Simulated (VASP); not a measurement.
## Ge2Sb2Te5: formation energy of a vacancy on the Ge site

Aim: the formation energy and local structure of a vacancy on the Ge site in Ge2Sb2Te5. The start is a computed cell from the Materials Project.

Method: PBEsol; plane waves and PAW (Te, Sb, Ge), in the first sound run; inputs show where later runs differ, in VASP 6.6.1.

## Step 1: The host crystal

It takes space group P-3m1 (No. 164, trigonal). Conventional cell: a = 4.244 Å, b = 4.244 Å, c = 16.620 Å, α = 90.00°, β = 90.00°, γ = 120.00°. Nearest to Te lie 3 Sb at 2.98 Å. Nearest to Te lie 3 Ge at 2.94 Å and 3 Sb at 3.16 Å. Te has 6 Ge at 2.98 Å nearest. Nearest to Sb lie 6 Te at 2.98 to 3.16 Å. Nearest to Ge lie 6 Te at 2.94 to 2.98 Å. Farther neighbours and most contacts between anions are not listed.

As a file:

```cif
data_structure
_symmetry_space_group_name_H-M 'P 1'
_symmetry_Int_Tables_number 1
_cell_length_a 4.2443
_cell_length_b 4.2443
_cell_length_c 16.6203
_cell_angle_alpha 90.000
_cell_angle_beta 90.000
_cell_angle_gamma 120.000
_cell_volume 259.29
loop_
_atom_site_label
_atom_site_type_symbol
_atom_site_fract_x
_atom_site_fract_y
_atom_site_fract_z
_atom_site_occupancy
Te1 Te 0.66667 0.33333 0.42101 1
Te2 Te 0.33333 0.66667 0.57899 1
Te3 Te 0.33333 0.66667 0.19962 1
Te4 Te 0.66667 0.33333 0.80038 1
Te5 Te 0.00000 0.00000 0.00000 1
Sb6 Sb 0.00000 0.00000 0.31930 1
Sb7 Sb 0.00000 0.00000 0.68070 1
Ge8 Ge 0.66667 0.33333 0.10171 1
Ge9 Ge 0.33333 0.66667 0.89829 1
```

## Step 2: Relax the host again, on a new basis

The volume changed by more than 5 %, so the plane waves of the start no longer fit; a second relaxation removes that error.

The input, INCAR:

```
SYSTEM = Ge2Sb2Te5
PREC = Normal
ENCUT = 350
EDIFF = 1E-05
NELM = 120
ISMEAR = 0
SIGMA = 0.05
LREAL = Auto
ALGO = Fast
GGA = PS
NBANDS = 33
LORBIT = 11
LWAVE = .FALSE.
LCHARG = .FALSE.
KPAR = 2
NCORE = 2
LASPH = .TRUE.
IBRION = 2
NSW = 30
ISIF = 3
EDIFFG = -0.03
POTIM = 0.4
```

The input, POSCAR:

```
Ge2Sb2Te5
1.0
    4.2443427821      0.0000000000      0.0000000000
   -2.1221713911      3.6757086717      0.0000000000
    0.0000000000      0.0000000000     16.6203038491
Te Sb Ge
5 2 2
Direct
    0.6666666667      0.3333333333      0.4210052386
    0.3333333333      0.6666666667      0.5789947614
    0.3333333333      0.6666666667      0.1996236641
    0.6666666667      0.3333333333      0.8003763359
    0.0000000000      0.0000000000      0.0000000000
    0.0000000000      0.0000000000      0.3192951099
    0.0000000000      0.0000000000      0.6807048901
    0.6666666667      0.3333333333      0.1017084389
    0.3333333333      0.6666666667      0.8982915611
```

The input, KPOINTS:

```
Automatic mesh
0
Gamma
4 4 1
0 0 0
```

Potentials, in the order of the species: Te, Sb and Ge (PBE family, release 64).

On the command line:

```
$ mpirun -np 4 vasp_std
```

What it wrote:

```text
[banner, memory and clock lines left out]
running    4 mpi-ranks, on    1 nodes
 distrk:  each k-point on    2 cores,    2 groups
 distr:  one band on    2 cores,    1 groups

 POSCAR found type information on POSCAR TeSbGe
 POSCAR found :  3 types and       9 ions
|                                                                             |
|               ----> ADVICE to this user running VASP <----                  |
|                                                                             |
|     You enforced a specific xc type in the INCAR file but a different       |
|     [... a line on the potential file left out ...]
|     I HOPE YOU KNOW WHAT YOU ARE DOING!                                     |
|                                                                             |

 LDA part: xc-table for (Slater+PW92), standard interpolation
 POSCAR, INCAR and KPOINTS ok, starting setup
 FFT: planning ... GRIDC
 FFT: planning ... GRID_SOFT
 FFT: planning ... GRID
 WAVECAR not read
 entering main loop
       N       E                     dE             d eps       ncg     rms          rms(c)
DAV:   1     0.174553516816E+03    0.17455E+03   -0.13475E+04   264   0.845E+02
DAV:   2    -0.208560462192E+02   -0.19541E+03   -0.18471E+03   332   0.156E+02
DAV:   3    -0.374586170384E+02   -0.16603E+02   -0.15977E+02   336   0.459E+01
DAV:   4    -0.379144638378E+02   -0.45585E+00   -0.45179E+00   336   0.807E+00
DAV:   5    -0.379259498771E+02   -0.11486E-01   -0.11466E-01   335   0.145E+00    0.129E+01
RMM:   6    -0.377734257775E+02    0.15252E+00   -0.30920E-01   264   0.141E+00    0.775E+00
RMM:   7    -0.380137062083E+02   -0.24028E+00   -0.35673E-01   264   0.148E+00    0.349E+00
RMM:   8    -0.377208497166E+02    0.29286E+00   -0.13723E-01   265   0.992E-01    0.358E-01
RMM:   9    -0.377190274581E+02    0.18223E-02   -0.13400E-02   270   0.421E-01    0.202E-01
RMM:  10    -0.377191452592E+02   -0.11780E-03   -0.30036E-03   279   0.187E-01    0.751E-02
RMM:  11    -0.377191807849E+02   -0.35526E-04   -0.55591E-04   293   0.856E-02    0.466E-02
RMM:  12    -0.377191869735E+02   -0.61886E-05   -0.96593E-05   248   0.360E-02
   1 F= -.37719187E+02 E0= -.37717970E+02  d E =-.377192E+02
 curvature:   0.00 expect dE= 0.000E+00 dE for cont linesearch  0.000E+00
 trial: gam= 0.00000 g(F)=  0.456E-04 g(S)=  0.827E-04 ort = 0.000E+00 (trialstep = 0.100E+01)
 search vector abs. value=  0.128E-03
 reached required accuracy - stopping structural energy minimisation
```

It took 3.8 s on 4 MPI ranks of Intel Xeon 6975P-C (Granite Rapids), shared host; peak memory 0.57 GiB; 13 s of CPU time.

The logs omit lines about the potential files and the build; timing stands in the text.

Parts of OUTCAR (step 2):

```text
ion  position               nearest neighbor table
   1  0.667  0.333  0.421-   6 2.98   6 2.98   6 2.98   2 3.59   2 3.59   2 3.59
   2  0.333  0.667  0.579-   7 2.98   7 2.98   7 2.98   1 3.59   1 3.59   1 3.59
   3  0.333  0.667  0.200-   8 2.94   8 2.94   8 2.94   6 3.16   6 3.16   6 3.16
   4  0.667  0.333  0.800-   9 2.94   9 2.94   9 2.94   7 3.16   7 3.16   7 3.16
   5  0.000  0.000  0.000-   8 2.98   9 2.98   8 2.98   9 2.98   8 2.98   9 2.98
   6  0.000  0.000  0.319-   1 2.98   1 2.98   1 2.98   3 3.16   3 3.16   3 3.16
   7  0.000  0.000  0.681-   2 2.98   2 2.98   2 2.98   4 3.16   4 3.16   4 3.16
   8  0.667  0.333  0.102-   3 2.94   3 2.94   3 2.94   5 2.98   5 2.98   5 2.98
   9  0.333  0.667  0.898-   4 2.94   4 2.94   4 2.94   5 2.98   5 2.98   5 2.98

  LATTYP: Found a hexagonal cell.
 ALAT       =     4.2443427821
 C/A-ratio  =     3.9158721862

 Subroutine GETGRP returns: Found 12 space group operations
 (whereof 12 operations were pure point group operations)

The static configuration has the point symmetry D_3d.

 Found      4 irreducible k-points:

   k-points           NKPTS =      4   k-points in BZ     NKDIM =      4   number of bands    NBANDS=     33

   dimension x,y,z NGX =    20 NGY =   20 NGZ =   80
   dimension x,y,z NGXF=    40 NGYF=   40 NGZF=  160

   ENCUT  =  350.0 eV  25.72 Ry    5.07 a.u.   6.47  6.47 25.35*2*pi/ulx,y,z

   NELECT =      48.0000    total number of electrons

 k-points in reciprocal lattice and weights: Automatic mesh
   0.00000000  0.00000000  0.00000000       0.062
   0.25000000 -0.00000000  0.00000000       0.375
   0.50000000 -0.00000000  0.00000000       0.188
   0.25000000  0.25000000  0.00000000       0.375

 average (electrostatic) potential at core
       1 -88.1592       2 -88.1592       3 -87.9735       4 -87.9735       5 -87.8938
       6 -86.7684       7 -86.7684       8 -30.4036       9 -30.4036

 E-fermi :   6.5802

 k-point     1 :       0.0000    0.0000    0.0000
  band No.  band energies     occupation
    ...
     20       5.0754      2.00000
     21       5.0754      2.00000
     22       5.3665      2.00000
     23       5.6750      2.00000
     24       6.5456      1.67182
     25       6.6294      0.16395
     26       6.6294      0.16395
     27       6.7088      0.00027
     28       7.4000      0.00000
     29       7.4006      0.00000
    ...

 k-point     2 :       0.2500   -0.0000    0.0000
  band No.  band energies     occupation
    ...
     20       4.5646      2.00000
     21       4.9255      2.00000
     22       5.2009      2.00000
     23       5.8192      2.00000
     24       5.9745      2.00000
     25       7.1319      0.00000
     26       7.3399      0.00000
     27       7.5310      0.00000
     28       8.1159      0.00000
     29       8.1302      0.00000
    ...

 k-point     3 :       0.5000   -0.0000    0.0000
  band No.  band energies     occupation
    ...
     20       4.3110      2.00000
     21       4.7589      2.00000
     22       4.8099      2.00000
     23       5.1553      2.00000
     24       5.7543      2.00000
     25       6.9453      0.00000
     26       7.4692      0.00000
     27       7.5224      0.00000
     28       7.7456      0.00000
     29       7.8128      0.00000
    ...

  Total        0.0276990      0.0276990      0.1332465     -0.0000000      0.0000000     -0.0000000
  in kB        0.1711527      0.1711527      0.8233337     -0.0000000      0.0000000     -0.0000000
  external PRESSURE =       0.3885463 kB  Pullay stress =       0.0000000 kB

  energy-cutoff  :      350.00
  volume of cell :      259.29
      direct lattice vectors                 reciprocal lattice vectors
     4.244342782  0.000000000  0.000000000     0.235607737  0.136028191  0.000000000
    -2.122171391  3.675708672  0.000000000     0.000000000  0.272056381  0.000000000
     0.000000000  0.000000000 16.620303849     0.000000000  0.000000000  0.060167372

 POSITION                                       TOTAL-FORCE (eV/Angst)
 -----------------------------------------------------------------------------------
      2.12217      1.22524      6.99723        -0.000000      0.000000      0.010175
     -0.00000      2.45047      9.62307         0.000000     -0.000000     -0.010175
     -0.00000      2.45047      3.31781        -0.000000      0.000000      0.005036
      2.12217      1.22524     13.30250        -0.000000     -0.000000     -0.005036
      0.00000      0.00000      0.00000         0.000000      0.000000      0.000000
      0.00000      0.00000      5.30678         0.000000      0.000000     -0.014163
      0.00000      0.00000     11.31352         0.000000     -0.000000      0.014163
      2.12217      1.22524      1.69043         0.000000     -0.000000     -0.016146
     -0.00000      2.45047     14.92988        -0.000000      0.000000      0.016146
 -----------------------------------------------------------------------------------
    total drift:                                0.000000     -0.000000      0.000000

  FREE ENERGIE OF THE ION-ELECTRON SYSTEM (eV)
  ---------------------------------------------------
  free  energy   TOTEN  =       -37.7191869735 eV

  energy  without entropy=      -37.7167530384  energy(sigma->0) =      -37.71797001

 reached required accuracy - stopping structural energy minimisation

 total charge
# of ion       s       p       d       tot
------------------------------------------
    1        1.416   1.883   0.034   3.333
    2        1.416   1.883   0.034   3.333
    3        1.391   1.931   0.038   3.360
    4        1.391   1.931   0.038   3.360
    5        1.385   1.934   0.038   3.357
    6        1.288   0.987   0.052   2.326
    7        1.288   0.987   0.052   2.326
    8        1.327   0.782   0.055   2.165
    9        1.327   0.782   0.055   2.165
--------------------------------------------------
tot         12.230  13.100   0.395  25.726

[... 1 further part left out ...]
```

CONTCAR:

```
Ge2Sb2Te5
   1.00000000000000
     4.2443427821000004    0.0000000000000000    0.0000000000000000
    -2.1221713911000002    3.6757086716999998    0.0000000000000000
     0.0000000000000000    0.0000000000000000   16.6203038491000008
  Te              Sb              Ge
     5     2     2
Direct
     0.6666666667000030    0.3333333332999970    0.4210052386000029
     0.3333333332999970    0.6666666667000030    0.5789947613999971
     0.3333333332999970    0.6666666667000030    0.1996236641000024
     0.6666666667000030    0.3333333332999970    0.8003763358999976
     0.0000000000000000    0.0000000000000000    0.0000000000000000
     0.0000000000000000    0.0000000000000000    0.3192951098999970
     0.0000000000000000    0.0000000000000000    0.6807048901000030
     0.6666666667000030    0.3333333332999970    0.1017084388999976
     0.3333333332999970    0.6666666667000030    0.8982915611000024
```

The gap is read on the k-mesh alone, so it is an upper bound where the band edges lie off the mesh. The gap is under twice the smearing width, so the edge states are partly filled and the run can't tell a small gap from a semimetal. The PAW data sets were made with PBE, which is usual practice but a small mismatch for other functionals. The data set Ge keeps the semicore shell frozen, which is cheaper and a little less accurate. The run keeps the 12 symmetry operations of its start, so it cannot find a distortion of lower symmetry.

Little changed from the start: no atom moved by 0.005 Å and no cell edge by 0.1 %.

A gap read on the k-mesh alone can miss the band edges.

Numbers from this step:

| Property | Result |
| --- | --- |
| electronic cycles | 12 |
| electrons | 48 |
| free energy (TOTEN) | -37.72 eV |
| energy at zero smearing | -37.72 eV |
| Fermi energy | 6.580 eV |
| labelled metallic, from the levels on this mesh | no |
| gap on the k-mesh | 0.08380 eV |
| least direct gap on the k-mesh | 0.08380 eV |

The start already met the threshold, so nothing moved.

(Part 1 of 5 ends here.)

[Lines on the potential files, build, host, timing and source positions are cut from VASP's logs without a mark.]

[Logs are printed without paths, hosts, clocks, repeated set-up lines and the standing remarks that a program may print on its own settings, such as how far it seeks lower states.]

[Hosts, paths, dates, database ids (printed as entryN), source tags and the programs' standing remarks are cut or masked in the printed files.]

[In band tables of VASP the shares of atoms and orbitals are scaled to a sum of 1 inside the atoms' spheres.]

[Runs that stopped without an error message from VASP are left out.]
